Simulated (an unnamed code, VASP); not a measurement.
# NiHO2 (NiHO2 monolayer): VASP beside the unnamed code, part 3 of 3

One calculation is typed for both programs; each brings its own data sets. How far apart do they land? The cell is taken from a series of runs on this material, whose earlier steps may have relaxed, scaled, displaced or heated it; both programs get it as it stands.

VASP 6.6.1 and the unnamed code.

So far: unnamed code: single point, PBEsol, DFT+U, pair 1; VASP: single point, PBEsol, DFT+U, pair 1; Differences; the unnamed code: single point, PBEsol, DFT+U, pair 2; VASP: single point, PBEsol, DFT+U, pair 2; Comparison.

**8. The unnamed code: single point, PBEsol, DFT+U, pair 3**

Level of this step: the unnamed code beside VASP: Kohn-Sham DFT, plane waves, PBEsol, DFT+U (unnamed code).

With cell and atoms fixed, the geometry can't cause a difference; cores, projectors, grids and the points listed under the comparison can. This pair takes another cell of the material, with 8 atoms against 4 for the pair before.

The cell is taken from a series of runs on this material, whose earlier steps may have relaxed, scaled, displaced or heated it; both programs get it as it stands.

Contents of input.yaml:

```yaml
crystal:
  lattice:
    - [2.978559138, 2.89e-07, 0.0]
    - [-2.978559638, 5.159015472, 0.0]
    - [0.0, 0.0, 17.990392]
  atoms:
    - { symbol: Ni, position: [0.666667, 0.1666665, 0.472014], spin: 2.0 }
    - { symbol: Ni, position: [0.666667, 0.6666665, 0.472014], spin: -2.0 }
    - { symbol: O, position: [3.33e-07, 0.499999834, 0.416889] }
    - { symbol: O, position: [3.33e-07, 0.999999834, 0.416889] }
    - { symbol: O, position: [0.333333667, 0.333333166, 0.528454] }
    - { symbol: O, position: [0.333333667, 0.833333166, 0.528454] }
    - { symbol: H, position: [0.333333667, 0.333333166, 0.583111] }
    - { symbol: H, position: [0.333333667, 0.833333166, 0.583111] }
magnetization:
  spin_polarized: true
kpoints:
  mp_grid: { grid: [16, 8, 1] }
hamiltonian:
  xc: pbesol
  hubbard:
    sites:
      - { species: Ni, l: d, u_eff: 1.2 }
      - { site: 0, l: d, u_eff: 1.2, starting_ns: [{ spin: up, occupation_matrix: ni1_major }, { spin: down, occupation_matrix: ni1_minor }] }
      - { site: 1, l: d, u_eff: 1.2, starting_ns: [{ spin: up, occupation_matrix: ni1_minor }, { spin: down, occupation_matrix: ni1_major }] }
    projectors: ortho-atomic
    occupation_matrices:
      ni1_major:
        matrix:
          - [0.993, 0.0, 0.0, 0.0, 0.0]
          - [0.0, 0.875, 0.0, 0.0, 0.079]
          - [0.0, 0.0, 0.875, 0.079, 0.0]
          - [0.0, 0.0, 0.079, 0.928, 0.0]
          - [0.0, 0.079, 0.0, 0.0, 0.928]
      ni1_minor:
        matrix:
          - [0.987, 0.0, 0.0, 0.0, 0.0]
          - [0.0, 0.629, 0.0, 0.0, 0.283]
          - [0.0, 0.0, 0.629, 0.283, 0.0]
          - [0.0, 0.0, 0.283, 0.763, 0.0]
          - [0.0, 0.283, 0.0, 0.0, 0.763]
scf:
  occupations: { method: fermi_dirac, width: 0.05 }
output:
  eigenvalues: true
  write_density: true
  write_potential: true
  elf: true
  volumetric_format: npy
```

Run with:

```bash
$ dft run input.yaml --threads 4 --pin off --max-ram 8192MiB --backend cpu --events-out ev --progress --plain --runs-dir out
```

Numbers of over 12 decimals in the logs are rounded to 6 here.

Log:

```text
[...]
Crystal: 8 atoms, lattice volume = 276.448 Å³
Basis set: ecut = 420 eV, 5329 PW (Γ)
Bands: 41, of which v1, the nominal top of the filled ones, is band 31 counted from 1 (30 counted from 0)
Symmetry: 2 space group operations
[...]
k-points: 41 of 128 (time reversal used)
[...]
Starting moments: Σ|m| = 4 μB on 2 of 8 sites
[...]
k-point 1 ↑: bands = [... 27 lower, -3.3946, -2.9173, -2.5202, -1.4950, -1.0494, -0.4285, -0.2082, 0.1505, ... 6 higher]
  k-point 2 ↑: bands = [... 27 lower, -3.2198, -2.9089, -2.4580, -1.6189, -1.0996, -0.5627, -0.0078, 0.1251, ... 6 higher]
  k-point 40 ↓: bands = [... 27 lower, -3.0736, -2.9334, -2.7952, -1.8064, -1.5244, -0.6111, -0.3099, 3.2009, ... 6 higher]
Occupation matrices written to <dir>
[key lines of the parts left out:]
SCF converged after 19 iterations
Magnetization: 0.0000 μB (31.0000 up, 31.0000 down)
Free energy (F): -13878.397654 eV
Fermi energy:    -1.539799 eV
```

Elapsed: 24 s, on 4 threads of Arm Neoverse V1, shared host; peak memory 1.3 GiB.

**9. VASP: single point, PBEsol, DFT+U, pair 3**

The same cell, functional, mesh and smearing now go to VASP, with its own data sets.

Contents of INCAR:

```
SYSTEM = NiHO2
PREC = Accurate
ENCUT = 520
EDIFF = 1E-06
NELM = 200
ISMEAR = -1
SIGMA = 0.05
LREAL = .FALSE.
ALGO = Normal
GGA = PS
NBANDS = 35
ISPIN = 2
MAGMOM = 0.89 -0.89 -0.15 0.15 0.01 -0.01 0 -0
LDAU = .TRUE.
LDAUTYPE = 2
LDAUL = 2 -1 -1
LDAUU = 1.2 0 0
LDAUJ = 0 0 0
LDAUPRINT = 1
LASPH = .TRUE.
LMAXMIX = 4
LORBIT = 11
LWAVE = .FALSE.
LCHARG = .FALSE.
ISIF = 2
GGA_COMPAT = .FALSE.
KPAR = 2
```

Contents of POSCAR:

```
NiHO2
1.0
    2.9785591380      0.0000002890      0.0000000000
   -2.9785596380      5.1590154720      0.0000000000
    0.0000000000      0.0000000000     17.9903920000
Ni O H
2 4 2
Direct
    0.6666670000      0.1666665000      0.4720140000
    0.6666670000      0.6666665000      0.4720140000
    0.0000003340      0.4999998340      0.4168890000
    0.0000003340      0.9999998340      0.4168890000
    0.3333336660      0.3333331660      0.5284540000
    0.3333336660      0.8333331660      0.5284540000
    0.3333336660      0.3333331660      0.5831110000
    0.3333336660      0.8333331660      0.5831110000
```

Contents of KPOINTS:

```
Automatic mesh
0
Gamma
16 8 1
0 0 0
```

PAW data sets: Ni, O and H (PBE family, release 64).

Run with:

```bash
$ mpirun -np 2 vasp_std
```

Log:

```text
[banner, memory and clock lines left out]
running    2 mpi-ranks, on    1 nodes
[...]
[... a notice as in an earlier step ...]

 LDA part: xc-table for (Slater+PW92), standard interpolation
 POSCAR, INCAR and KPOINTS ok, starting setup
[...]
entering main loop
       N       E                     dE             d eps       ncg     rms          rms(c)
DAV:   1     0.416633641819E+03    0.41663E+03   -0.18728E+04  5740   0.111E+03
DAV:   2     0.253461431761E+02   -0.39129E+03   -0.35007E+03  7063   0.283E+02
DAV:   3    -0.519714382631E+02   -0.77318E+02   -0.75547E+02  6671   0.140E+02
DAV:   4    -0.544063798104E+02   -0.24349E+01   -0.24230E+01  6995   0.311E+01
[...]
DAV:  29    -0.434773638247E+02   -0.23399E-05   -0.69748E-08  4168   0.108E-03    0.335E-04
DAV:  30    -0.434773653348E+02   -0.15101E-05   -0.25622E-08  4241   0.715E-04    0.167E-04
DAV:  31    -0.434773661350E+02   -0.80020E-06   -0.11599E-08  4296   0.458E-04
   1 F= -.43477366E+02 E0= -.43453022E+02  d E =-.486891E-01  mag=     0.0000
```

Hardware: 2 MPI ranks of Intel Xeon Platinum 8259CL at 2.50GHz (Skylake/Cascade Lake), shared host.

Parts of OUTCAR (step 9):

```text
  Total       -3.5304014     -5.3336178     -4.2410121      0.0000002      0.6435850     -0.0000001
  in kB      -20.4607222    -30.9114063    -24.5791233      0.0000010      3.7299482     -0.0000004
  external PRESSURE =     -25.3170840 kB  Pullay stress =       0.0000000 kB

 POSITION                                       TOTAL-FORCE (eV/Angst)
 -----------------------------------------------------------------------------------
      1.48928      0.85984      8.49172         0.000000     -0.101438     -1.590938
      0.00000      3.43934      8.49172         0.000000     -0.101438     -1.590938
     -1.48928      2.57951      7.50000         0.000000     -0.068391      1.654423
     -2.97856      5.15901      7.50000         0.000000     -0.068391      1.654423
      0.00000      1.71967      9.50709        -0.000000      0.086312      0.215138
     -1.48928      4.29918      9.50709        -0.000000      0.086312      0.215138
      0.00000      1.71967     10.49040        -0.000000      0.083517     -0.278623
     -1.48928      4.29918     10.49040        -0.000000      0.083517     -0.278623
 -----------------------------------------------------------------------------------
    total drift:                               -0.007032      0.000004      0.000063

  FREE ENERGIE OF THE ION-ELECTRON SYSTEM (eV)
  ---------------------------------------------------
  free  energy   TOTEN  =       -43.4773661350 eV

  energy  without entropy=      -43.4286770100  energy(sigma->0) =      -43.45302157

 magnetization (x)
# of ion       s       p       d       tot
------------------------------------------
    1        0.001  -0.002   0.896   0.895
    2       -0.001   0.002  -0.896  -0.895
    3       -0.003  -0.149   0.000  -0.152
    4        0.003   0.149   0.000   0.152
    5        0.009   0.007   0.000   0.016
    6       -0.009  -0.007   0.000  -0.016
    7        0.003   0.000   0.000   0.003
    8       -0.003  -0.000   0.000  -0.003
--------------------------------------------------
tot          0.000   0.000   0.000   0.000

[... 3 further parts left out ...]
[key lines of the parts left out:]
E-fermi :  -2.6287
```

**10. Comparison**

What differs besides the data sets and the points named for the pairs above, as far as they apply: the data sets hold 62 valence electrons in the unnamed code (on its default PAW (the set named soft_2) files) and 46 in VASP. Total energies have different zeros and are not compared.

Both answers:

| quantity | unnamed code | VASP | difference |
| --- | --- | --- | --- |
| moment on Ni1 (μB) | 0.89 | 0.90 | -0.01 |
| moment on Ni2 (μB) | -0.89 | -0.90 | +0.01 |
| moment on O3 (μB) | -0.15 | -0.15 | 0.00 |
| moment on O4 (μB) | 0.15 | 0.15 | 0.00 |

Where the cell holds vacuum, a pressure given here is an average over it and none of the material.

**11. Results**

| Quantity | Value |
| --- | --- |
| difference in total moment (single point, PBEsol, DFT+U, pair 1) | 0 μB |
| difference in total moment (single point, PBEsol, DFT+U, pair 2) | 0 μB |
| difference in moment on Ni1 (single point, PBEsol, DFT+U, pair 3) | -0.0050 μB |

The difference in total moment is 0 μB (single point, PBEsol, DFT+U, pair 1). The data sets hold unlike numbers of valence electrons (31 in the unnamed code and 23 in VASP and 62 in the unnamed code and 46 in VASP), so part of the differences may come from the potentials. Pairs 1 and 2 hold one cell, so they aren't independent. 5 further pairs of this series are not shown here. How closely two codes agree says nothing of how well the functional describes the real material.

[Lines on the potential files, build, host, timing and source positions are cut from VASP's logs without a mark.]

[Logs are printed without paths, hosts, clocks, repeated set-up lines and the standing remarks that a program may print on its own settings, such as how far it seeks lower states.]

[Hosts, paths, dates, database ids (printed as entryN), source tags and the programs' standing remarks are cut or masked in the printed files.]

[VASP runs that did not converge can be left out without a line of their own.]
